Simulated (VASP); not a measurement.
## LiVO2: U from linear response

What U does LiVO2 call for? The start is a computed cell from the Materials Project.

Calculated with VASP 6.6.1; LDA, spin-polarised from a ferromagnetic start (one magnetic atom a cell); plane waves and PAW (V_sv, O, Li_sv), in the first sound run; inputs show where later runs differ.

Report form: the programs' logs are mostly left out.

### 1. The structure

The structure is tetragonal, space group P4/mmm (No. 123). The conventional cell has a = 3.030 Å, b = 3.030 Å, c = 3.918 Å, α = 90.00°, β = 90.00°, γ = 90.00°. V has 6 O at 1.96 to 2.14 Å nearest. Nearest to O lie 2 V at 1.96 Å and 4 Li at 2.14 Å. Nearest to O lie 2 Li at 1.96 Å and 4 V at 2.14 Å. Nearest to Li lie 6 O at 1.96 to 2.14 Å. Farther neighbours and most contacts between anions are not listed.

Coordinates:

```cif
data_structure
_symmetry_space_group_name_H-M 'P4/mmm'
_symmetry_Int_Tables_number 123
_cell_length_a 3.0295
_cell_length_b 3.0295
_cell_length_c 3.9180
_cell_angle_alpha 90.000
_cell_angle_beta 90.000
_cell_angle_gamma 90.000
_cell_volume 35.96
loop_
_atom_site_label
_atom_site_type_symbol
_atom_site_symmetry_multiplicity
_atom_site_Wyckoff_symbol
_atom_site_fract_x
_atom_site_fract_y
_atom_site_fract_z
_atom_site_occupancy
V1 V 1 d 0.50000 0.50000 0.50000 1
O1 O 1 c 0.50000 0.50000 0.00000 1
O2 O 1 b 0.00000 0.00000 0.50000 1
Li1 Li 1 a 0.00000 0.00000 0.00000 1
```

### 2. Ground state

The shifted atom is typed as a species of its own, and density and orbitals are saved as the common start.

Contents of INCAR:

```
SYSTEM = LiVO2
PREC = Accurate
ENCUT = 600
EDIFF = 1E-06
NELM = 150
ISMEAR = 0
SIGMA = 0.05
LREAL = .FALSE.
ALGO = Normal
GGA = CA
NBANDS = 20
ISPIN = 2
MAGMOM = 2 0 0 0
LMAXMIX = 4
LORBIT = 11
LWAVE = .TRUE.
LCHARG = .TRUE.
KPAR = 2
AMIX = 0.2
BMIX = 1E-04
AMIX_MAG = 0.8
BMIX_MAG = 1E-04
```

Contents of POSCAR:

```
LiVO2
1.0
    3.0295250000      0.0000000000      0.0000000000
    0.0000000000      3.0295250000      0.0000000000
    0.0000000000      0.0000000000      3.9179980000
V O Li
1 2 1
Direct
    0.5000000000      0.5000000000      0.5000000000
    0.5000000000      0.5000000000      0.0000000000
    0.0000000000      0.0000000000      0.5000000000
    0.0000000000      0.0000000000      0.0000000000
```

Contents of KPOINTS:

```
Automatic mesh
0
Gamma
5 5 4
0 0 0
```

PAW data sets: V_sv, O and Li_sv (LDA family, release 64).

On the command line:

```
mpirun -np 2 vasp_std
```

Run time: 7.2 s. Hardware: 2 MPI ranks of AMD EPYC 9R45, shared host; peak memory 0.25 GiB.

The cell holds one magnetic atom, so no antiferromagnetic order fits into it. The k-mesh is coarse for a metal. Oxides and halides of V are often magnetic insulators, and a metal at this level, without U or exact exchange, may be an artefact, though some of them are metals in fact.

This step gave:

* electronic cycles: 16
* electrons: 28
* free energy (TOTEN): -32.18 eV
* energy at zero smearing: -32.18 eV
* Fermi energy: 6.915 eV
* moment of the cell, from the last line of the log: 0.8802 μB
* labelled metallic, from the levels on this mesh: yes

Spin moment in the PAW sphere by atom:

| atom | spin moment in the PAW sphere (μB) |
| --- | --- |
| V1 | 0.802 |
| O2 | -0.001 |
| O3 | 0.013 |
| Li4 | 0.000 |

### 3. Shifted potential, frozen density, alpha -0.2

This step: LDA, with a shift of one shell's potential, spin-polarised from a ferromagnetic start (one magnetic atom a cell); plane waves and PAW (V_sv, O, Li_sv) (VASP 6.6.1).

With the density held, the shell's charge shows the bare response.

INCAR: that of step 2 with these lines changed.

```diff
@@ -15,4 +15,4 @@
 LORBIT = 11
-LWAVE = .TRUE.
-LCHARG = .TRUE.
+LWAVE = .FALSE.
+LCHARG = .FALSE.
 KPAR = 2
@@ -22 +22,7 @@
 BMIX_MAG = 1E-04
+LDAU = .TRUE.
+LDAUTYPE = 3
+LDAUL = 2 -1 -1
+LDAUU = -0.2 0 0
+LDAUJ = -0.2 0 0
+ICHARG = 11
```

POSCAR is that of step 2.

KPOINTS is that of step 2.

The WAVECAR or CHGCAR of an earlier step is read.

On the command line:

```
mpirun -np 2 vasp_std
```

It took 2.2 s on 2 MPI ranks; peak memory 0.24 GiB; 3.2 s of CPU time.

Numbers from this step:

- electronic cycles: 3
- free energy (TOTEN): -31.59 eV
- energy at zero smearing: -31.59 eV
- Fermi energy: 7.074 eV

Energy at zero smearing: -31.58857 eV.

### 4. Shifted potential, relaxed density, alpha -0.2

With self-consistency the other electrons screen the shift.

INCAR: that of step 3 with these lines changed.

```diff
@@ -27,2 +27 @@
 LDAUJ = -0.2 0 0
-ICHARG = 11
```

POSCAR is that of step 3.

KPOINTS is that of step 3.

On the command line:

```
mpirun -np 2 vasp_std
```

It took 3.6 s on 2 MPI ranks; peak memory 0.26 GiB; 6.3 s of CPU time.

This step gave:

| Property | Result |
| --- | --- |
| electronic cycles | 7 |
| Fermi energy | 6.997 eV |
| moment of the cell, from the last line of the log | 0.88 μB |

Energy at zero smearing: -31.58556 eV.

The run ends at a pressure of -24.39 GPa.

### 5. Shifted potential, frozen density, alpha -0.1

INCAR: that of step 4 with these lines changed.

```diff
@@ -25,3 +25,4 @@
 LDAUL = 2 -1 -1
-LDAUU = -0.2 0 0
-LDAUJ = -0.2 0 0
+LDAUU = -0.1 0 0
+LDAUJ = -0.1 0 0
+ICHARG = 11
```

POSCAR is that of step 4.

KPOINTS is that of step 4.

The run starts from files that an earlier step left in the folder.

On the command line:

```
mpirun -np 2 vasp_std
```

The job ended after 2 s (2 MPI ranks; peak memory 0.24 GiB).

This step gave:

| Item | Value |
| --- | --- |
| electronic cycles | 3 |
| free energy (TOTEN) | -31.89 eV |
| energy at zero smearing | -31.88 eV |
| Fermi energy | 6.994 eV |
| moment of the cell, from the last line of the log | 0.8802 μB |

Energy at zero smearing: -31.88448 eV.

### 6. Shifted potential, relaxed density, alpha -0.1

INCAR: that of step 5 with these lines changed.

```diff
@@ -27,2 +27 @@
 LDAUJ = -0.1 0 0
-ICHARG = 11
```

POSCAR is that of step 5.

KPOINTS is that of step 5.

On the command line:

```
mpirun -np 2 vasp_std
```

Elapsed: 3 s, on 2 MPI ranks; peak memory 0.25 GiB; 4.9 s of CPU time.

Numbers from this step:

| Property | Result |
| --- | --- |
| electronic cycles | 5 |
| free energy (TOTEN) | -31.88 eV |
| Fermi energy | 6.955 eV |
| moment of the cell, from the last line of the log | 0.88 μB |

Energy at zero smearing: -31.88373 eV.

The run ends at a pressure of -24.63 GPa.

### 7. Shifted potential, frozen density, alpha 0.1

INCAR: that of step 6 with these lines changed.

```diff
@@ -25,3 +25,4 @@
 LDAUL = 2 -1 -1
-LDAUU = -0.1 0 0
-LDAUJ = -0.1 0 0
+LDAUU = 0.1 0 0
+LDAUJ = 0.1 0 0
+ICHARG = 11
```

POSCAR is that of step 6.

KPOINTS is that of step 6.

The WAVECAR or CHGCAR of an earlier step is read.

On the command line:

```
mpirun -np 2 vasp_std
```

It took 2 s on 2 MPI ranks; peak memory 0.24 GiB; 3.1 s of CPU time.

Energy at zero smearing: -32.48436 eV.

### 8. Shifted potential, relaxed density, alpha 0.1

INCAR: that of step 7 with these lines changed.

```diff
@@ -27,2 +27 @@
 LDAUJ = 0.1 0 0
-ICHARG = 11
```

POSCAR is that of step 7.

KPOINTS is that of step 7.

On the command line:

```
mpirun -np 2 vasp_std
```

Run time: 3 s. Hardware: 2 MPI ranks; peak memory 0.26 GiB.

Energy at zero smearing: -32.48354 eV.

The run ends at a pressure of -25.93 GPa.

### 9. Shifted potential, frozen density, alpha 0.2

INCAR: that of step 8 with these lines changed.

```diff
@@ -25,3 +25,4 @@
 LDAUL = 2 -1 -1
-LDAUU = 0.1 0 0
-LDAUJ = 0.1 0 0
+LDAUU = 0.2 0 0
+LDAUJ = 0.2 0 0
+ICHARG = 11
```

POSCAR is that of step 8.

KPOINTS is that of step 8.

The run starts from files that an earlier step left in the folder.

On the command line:

```
mpirun -np 2 vasp_std
```

Run time: 2.2 s. Hardware: 2 MPI ranks; peak memory 0.24 GiB.

Energy at zero smearing: -32.78845 eV.

### 10. Shifted potential, relaxed density, alpha 0.2

INCAR: that of step 9 with these lines changed.

```diff
@@ -27,2 +27 @@
 LDAUJ = 0.2 0 0
-ICHARG = 11
```

POSCAR is that of step 9.

KPOINTS is that of step 9.

On the command line:

```
mpirun -np 2 vasp_std
```

Run time: 3.6 s. Hardware: 2 MPI ranks; peak memory 0.26 GiB; 6.4 s of CPU time.

Energy at zero smearing: -32.78519 eV.

The run ends at a pressure of -26.17 GPa.

### 11. Summary

This step: linear-response U, LDA; plane waves and PAW (VASP 6.6.1).

Derived from the runs above.

Numbers from this step:

- bare response: 0.2700 e/eV
- screened response: 0.1140 e/eV
- U from linear response: 5.068 eV

The change of the charge in the shell of the shifted atom, thousandths of an electron by potential shift:

| potential shift (eV) | frozen density (e) | relaxed density (e) |
| --- | --- | --- |
| -0.200 | -53 | -23 |
| -0.100 | -27 | -11 |
| 0.000 | 0 | 0 |
| 0.100 | 27 | 11 |
| 0.200 | 55 | 23 |

### 12. Summary of results

```json
{
 "U from linear response": "5.07 eV",
 "bare response": "0.270 e/eV",
 "screened response": "0.114 e/eV"
}
```

Linear response gives U = 5.1 eV for the d shell of V. U = 1/χ − 1/χ₀, with χ the screened and χ₀ the bare slope of the shell's charge; in this program a positive shift raises the charge. The charges are printed to three decimals, which adds noise to both slopes. The value belongs to this projector sphere, magnetic state and cell; a small cell changes it, since the images are shifted too. The bare response exceeds the screened one, as it must for a positive U.

[Lines on the potential files, build, host, timing and source positions are cut from VASP's logs without a mark.]

[Logs are printed without paths, hosts, clocks, repeated set-up lines and the standing remarks that a program may print on its own settings, such as how far it seeks lower states.]

[Hosts, paths, dates, database ids (printed as entryN), source tags and the programs' standing remarks are cut or masked in the printed files.]

[In band tables of VASP the shares of atoms and orbitals are scaled to a sum of 1 inside the atoms' spheres.]

[Runs that stopped without an error message from VASP are left out.]
